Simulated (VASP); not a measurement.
# ZrBr in VASP: settings compared

The runs below take ZrBr through work function, with LDA, PBE, PBEsol, RPBE.

Everything below comes from runs of VASP 6.6.1. Logs are shortened: lines on timing, memory, paths and dates and some standing lists are left out, and cuts for length are marked.

**1. The structure**

The cell holds a slab with vacuum, 8 atoms: a = 3.531 Å, b = 3.531 Å, c = 30.767 Å, α = 90.00°, β = 90.00°, γ = 60.23°.

**2. Work function, LDA**

Input file INCAR:

```
SYSTEM = ZrBr
PREC = Accurate ; ENCUT = 520
EDIFF = 1E-6 ; ISMEAR = -1
SIGMA = 0.05 ; LREAL = .FALSE.
LASPH = .TRUE. ; NELM = 100
ALGO = Normal ; ISIF = 2
LWAVE = .FALSE. ; LCHARG = .TRUE.
LDIPOL = .TRUE. ; IDIPOL = 3
DIPOL = 0.5 0.5 0.500 ; GGA = CA
LELF = .TRUE. ; LVHAR = .TRUE.
LVACPOTAV = .TRUE.
```

Input file KPOINTS:

```
Automatic mesh
0
G
  7 7 1
  0 0 0
```

Input file POSCAR:

```
ZrBr
1.0
    3.5312090018      0.0000000000      0.0000000000
    1.7534724933      3.0650891063      0.0000000000
    0.0000000000      0.0000000000     30.7671903649
Br Zr
4 4
Direct
    0.6649616105      0.6649616105      0.2437661649
    0.6623509904      0.6623509904      0.4420692893
    0.1073991441      0.1073991441      0.5579307107
    0.1047885241      0.1047885241      0.7562338351
    0.3308623475      0.3308623475      0.3050050943
    0.9964502534      0.9964502534      0.3808303599
    0.7732998811      0.7732998811      0.6191696401
    0.4388877871      0.4388877871      0.6949949057
```

Potentials or basis: VASP PAW LDA potentials, release 64 (Br, Zr_sv).

Launch:

```sh
cat potpaw_LDA.64/Br/POTCAR potpaw_LDA.64/Zr_sv/POTCAR > POTCAR
mpirun -np 1 vasp_std > vasp.out
```

OUTCAR:

```text
SYSTEM = ZrBr
   PREC = Accurate
   ENCUT = 520
   EDIFF = 1E-6
   ISMEAR = -1
   LREAL = .FALSE.
   LASPH = .TRUE.
   NELM = 100
   ISIF = 2
   GGA = CA

 ion  position               nearest neighbor table
   1  0.665  0.665  0.244-   5 2.78   5 2.78   5 2.78
   2  0.662  0.662  0.442-   6 2.78   6 2.78   6 2.78
   3  0.107  0.107  0.558-   7 2.78   7 2.78   7 2.78
   4  0.105  0.105  0.756-   8 2.78   8 2.78   8 2.78
   5  0.331  0.331  0.305-   1 2.78   1 2.78   1 2.78   6 3.10   6 3.10   6 3.10
   6  0.996  0.996  0.381-   2 2.78   2 2.78   2 2.78   5 3.10   5 3.10   5 3.10
   7  0.773  0.773  0.619-   3 2.78   3 2.78   3 2.78   8 3.10   8 3.10   8 3.10
   8  0.439  0.439  0.695-   4 2.78   4 2.78   4 2.78   7 3.10   7 3.10   7 3.10

  LATTYP: Found a base centered orthorhombic cell.
 ALAT       =     3.5433202400
 B/A-ratio  =     1.7241526467
 C/A-ratio  =     8.6831526029

  Lattice vectors:

 A1 = (  -1.7534724933,  -3.0650891063,   0.0000000000)
 A2 = (   3.5312090018,   0.0000000000,   0.0000000000)
 A3 = (   0.0000000000,   0.0000000000,  30.7671903649)

Analysis of symmetry for initial positions (statically):
=====================================================================
 Subroutine PRICEL returns:
 Original cell was already a primitive cell.

 Routine SETGRP: Setting up the symmetry group for a
 base centered orthorhombic supercell.

 Subroutine GETGRP returns: Found  4 space group operations
 (whereof  2 operations were pure point group operations)
 out of a pool of  8 trial point group operations.

The static configuration has the point symmetry C_1h.
 The point group associated with its full space group is C_2h.

Analysis of symmetry for dynamics (positions and initial velocities):
=====================================================================
 Subroutine PRICEL returns:
 Original cell was already a primitive cell.

 Routine SETGRP: Setting up the symmetry group for a
 base centered orthorhombic supercell.

 Subroutine GETGRP returns: Found  4 space group operations
 (whereof  2 operations were pure point group operations)
 out of a pool of  8 trial point group operations.

The dynamic configuration has the point symmetry C_1h.
 The point group associated with its full space group is C_2h.

 Subroutine INISYM returns: Found  4 space group operations
 (whereof  2 operations are pure point group operations),
 and found     1 'primitive' translations

----------------------------------------------------------------------------------------

                                     Primitive cell

  volume of cell :     333.0078

  direct lattice vectors                    reciprocal lattice vectors
     3.531209002  0.000000000  0.000000000     0.283189129 -0.162006496  0.000000000
     1.753472493  3.065089106  0.000000000     0.000000000  0.326254789  0.000000000
     0.000000000  0.000000000 30.767190365     0.000000000  0.000000000  0.032502155

  length of vectors
     3.531209002  3.531209002 30.767190365     0.326254789  0.326254789  0.032502155

  position of ions in fractional coordinates (direct lattice)
     0.664961611  0.664961611  0.243766165
     0.662350990  0.662350990  0.442069289
     0.107399144  0.107399144  0.557930711
     0.104788524  0.104788524  0.756233835
     0.330862348  0.330862348  0.305005094
     0.996450253  0.996450253  0.380830360
     0.773299881  0.773299881  0.619169640
     0.438887787  0.438887787  0.694994906

  ion indices of the primitive-cell ions
   primitive index   ion index
                 1           1
                 2           2
                 3           3
                 4           4
                 5           5
                 6           6
                 7           7
                 8           8

----------------------------------------------------------------------------------------

 KPOINTS: Automatic mesh

Automatic generation of k-mesh.
 Grid dimensions read from file:
 generate k-points for:    7    7    1

 Generating k-lattice:

  Cartesian coordinates                     Fractional coordinates (reciprocal lattice)
     0.040455590 -0.023143785  0.000000000     0.142857143 -0.000000000  0.000000000
     0.000000000  0.046607827  0.000000000     0.000000000  0.142857143  0.000000000
     0.000000000  0.000000000  0.032502155     0.000000000  0.000000000  1.000000000

  Length of vectors
     0.046607827  0.046607827  0.032502155

  Shift w.r.t. Gamma in fractional coordinates (k-lattice)
     0.000000000  0.000000000  0.000000000

 Subroutine IBZKPT returns following result:
 ===========================================

 Found     16 irreducible k-points:

 Following reciprocal coordinates:
            Coordinates               Weight
  0.000000  0.000000  0.000000      1.000000
  0.142857  0.000000  0.000000      4.000000
  0.285714  0.000000  0.000000      4.000000
  0.428571  0.000000  0.000000      4.000000
  0.142857  0.142857  0.000000      2.000000
  0.285714  0.142857  0.000000      4.000000
[... 8 lines left out ...]
  0.428571  0.428571  0.000000      2.000000
 -0.428571  0.428571  0.000000      2.000000
   k-points           NKPTS =     16   k-points in BZ     NKDIM =     16   number of bands    NBANDS=     45
   number of dos      NEDOS =    301   number of ions     NIONS =      8
   total plane-waves  NPLWV = 188160
   dimension x,y,z NGX =    28 NGY =   28 NGZ =  240
   dimension x,y,z NGXF=    56 NGYF=   56 NGZF=  480
   ions per type =               4   4
   NGX,Y,Z   is equivalent  to a cutoff of  13.18, 13.18, 12.97 a.u.
   NGXF,Y,Z  is equivalent  to a cutoff of  26.36, 26.36, 25.94 a.u.
 SYSTEM =  ZrBr
   PREC   = accura    normal or accurate (medium, high low for compatibility)
   ISTART =      0    job   : 0-new  1-cont  2-samecut
   ICHARG =      2    charge: 1-file 2-atom 10-const
   ISPIN  =      1    spin polarized calculation?
   LNONCOLLINEAR =      F non collinear calculations
   LSORBIT =      F    spin-orbit coupling
   LASPH  =      T    aspherical Exc in radial PAW
   ENCUT  =  520.0 eV  38.22 Ry    6.18 a.u.   6.57  6.57 57.21*2*pi/ulx,y,z
   NELM   =    100;   NELMIN=  2; NELMDL= -5     # of ELM steps
   EDIFF  = 0.1E-05   stopping-criterion for ELM
   LREAL  =      F    real-space projection
   EDIFFG = 0.1E-04   stopping-criterion for IOM
   NSW    =      0    number of steps for IOM
   IBRION =     -1    ionic relax: 0-MD 1-quasi-New 2-CG
   NFREE  =      0    steps in history (QN), initial steepest desc. (CG)
   ISIF   =      2    stress and relaxation
   ISYM   =      2    0-nonsym 1-usesym 2-fastsym
   POTIM  = 0.5000    time-step for ionic-motion
   TEBEG  =    0.0;   TEEND  =   0.0 temperature during run
   PSTRESS=    0.0 pullay stress
   NELECT =      76.0000    total number of electrons
   NUPDOWN=      -1.0000    fix difference up-down
   EMIN   =  10.00;   EMAX   =-10.00  energy-range for DOS
   EFERMI =   0.00;   METHOD = LEGACY
   ISMEAR =    -1;   SIGMA  =   0.05  broadening in eV -4-tet -1-fermi 0-gaus
   EFERMI_NEDOS =   21; number of points for ismear=-14 and -15
   IALGO  =     38    algorithm
   IMIX   =      4    mixing-type and parameters
     AMIX     =   0.40;   BMIX     =  1.00
     AMIX_MAG =   1.60;   BMIX_MAG =  1.00
  volume/ion in A,a.u.               =      41.63       280.91
  Fermi-wavevector in a.u.,A,eV,Ry     =   1.000448  1.890573 13.618023  1.000896
  Thomas-Fermi vector in A             =   2.132805
   LORBIT       =      0    0 simple, 1 ext, 2 COOP (PROOUT), +10 PAW based schemes
   GGA     = CA    functional components
   LHFCALC =     F    Hartree Fock is set to
   AEXX    =    0.0000 exact exchange contribution
   IVDW    =     0    specifies the selected vdW correction
   LEPSILON=     F    determine dielectric tensor
   LRPA    =     F    only Hartree local field effects (RPA)
 non-spin polarized calculation
  energy-cutoff  :      520.00
  volume of cell :      333.01
 maximum number of plane-waves:      9083
 NGX is ok and might be reduce to    28
   NGX = 13   NGY = 13   NGZ =115

 number of electron      76.0000003 magnetization

 dipolmoment           0.000000      0.000000      0.000001 electrons x Angstroem

 Free energy of the ion-electron system (eV)
  ---------------------------------------------------
  ext. energy  EPLUGINS =         0.00000000
  ---------------------------------------------------
  free energy    TOTEN  =       -53.89006330 eV

  energy without entropy =      -53.87602791  energy(sigma->0) =      -53.88304561

 E-fermi :   2.4270     XC(G=0):  -6.5071

 val. band max:        2.0706414853   @ k =   0.1429   0.1429   0.0000
 cond. band min:       2.4995251785   @ k =   0.0000   0.0000   0.0000
 fundamental gap:      0.4288836933
 Fermi energy:         2.4269714429

 k-point     1 :       0.0000    0.0000    0.0000
  band No.  band energies     occupation
      1     -46.9282      2.00000
      2     -46.9282      2.00000
      3     -46.8292      2.00000
      4     -46.8292      2.00000
      5     -25.4015      2.00000
      6     -25.4015      2.00000
[... 37 lines left out ...]
     44       3.1237      0.00000
     45       3.1347      0.00000

 k-point     2 :       0.1429    0.0000    0.0000
  band No.  band energies     occupation
      1     -46.9186      2.00000
      2     -46.9186      2.00000
      3     -46.8282      2.00000
      4     -46.8282      2.00000
      5     -25.3770      2.00000
      6     -25.3770      2.00000
[... 37 lines left out ...]
     44       3.3179      0.00000
     45       3.3936      0.00000

 k-point     3 :       0.2857    0.0000    0.0000
  band No.  band energies     occupation
      1     -46.8949      2.00000
      2     -46.8949      2.00000
      3     -46.8280      2.00000
      4     -46.8280      2.00000
      5     -25.3328      2.00000
      6     -25.3327      2.00000
[... 613 lines left out ...]
     44       4.9988      0.00000
     45       5.1160      0.00000

 k-point    16 :      -0.4286    0.4286    0.0000
  band No.  band energies     occupation
      1     -46.8619      2.00000
      2     -46.8619      2.00000
      3     -46.8353      2.00000
      4     -46.8353      2.00000
      5     -25.3103      2.00000
      6     -25.3103      2.00000
[... 37 lines left out ...]
     44       4.7378      0.00000
     45       4.8108      0.00000

------------------------ aborting loop because EDIFF is reached ----------------------------------------

  FORCE on cell =-STRESS in cart. coord.  units (eV):
  Direction    XX          YY          ZZ          XY          YZ          ZX
  --------------------------------------------------------------------------------------
  -------------------------------------------------------------------------------------
  Total       -6.1245686     -6.2411756     -5.2515446      0.1019152      0.0172565      0.0297528
  in kB      -29.4667148    -30.0277381    -25.2663947      0.4903375      0.0830249      0.1431475
  external PRESSURE =     -28.2536158 kB  Pullay stress =       0.0000000 kB

 VOLUME and BASIS-vectors are now :
 -----------------------------------------------------------------------------
  energy-cutoff  :      520.00
  volume of cell :      333.01
      direct lattice vectors                 reciprocal lattice vectors
     3.531209002  0.000000000  0.000000000     0.283189129 -0.162006496  0.000000000
     1.753472493  3.065089106  0.000000000     0.000000000  0.326254789  0.000000000
     0.000000000  0.000000000 30.767190365     0.000000000  0.000000000  0.032502155

 POSITION                                       TOTAL-FORCE (eV/Angst)
 -----------------------------------------------------------------------------------
      3.51411      2.03817      7.50000        -0.004265     -0.002474      0.477153
      3.50031      2.03016     13.60123         0.005820      0.003376     -0.415651
      0.56757      0.32919     17.16596        -0.005820     -0.003376      0.415651
      0.55377      0.32119     23.26719         0.004265      0.002474     -0.477153
      1.74850      1.01412      9.38415         0.001525      0.000884     -0.177129
      5.26592      3.05421     11.71708        -0.000370     -0.000215      0.176648
      4.08664      2.37023     19.05011         0.000370      0.000215     -0.176648
      2.31938      1.34523     21.38304        -0.001525     -0.000884      0.177129
 -----------------------------------------------------------------------------------
    total drift:                                0.000008      0.000005      0.000038

  FREE ENERGIE OF THE ION-ELECTRON SYSTEM (eV)
  ---------------------------------------------------
  free  energy   TOTEN  =       -53.8900633025 eV

  energy  without entropy=      -53.8760279127  energy(sigma->0) =      -53.88304561

 vacuum level on the upper side and lower side of the slab         6.275         6.275
```

Wall time 5 min (1 thread of Intel Xeon Platinum 8488C (Sapphire Rapids), shared host); peak memory 0.46 GiB.

What came out:

- Free energy: -53.8901 eV
- Largest force: 0.477 eV/Å
- Band gap on the k mesh: none (metal or under the smearing width)
- Work function of the upper face: 3.85 eV
- Work function of the lower face: 3.85 eV

Forces on the atoms (eV/Å):
```
Br  -0.004 -0.002  0.477
Br   0.006  0.003 -0.416
Br  -0.006 -0.003  0.416
Br   0.004  0.002 -0.477
Zr   0.002  0.001 -0.177
Zr   0.000  0.000  0.177
Zr   0.000  0.000 -0.177
Zr  -0.002 -0.001  0.177
```

Levels at points of the mesh, in eV from the Fermi level:
```
           k point  band 36  band 37  band 38  band 39  band 40  band 41
(0.00, 0.00, 0.00)    -1.65     0.07     0.08     0.13     0.13     0.67
```

(Continued in part 2 of 3.)
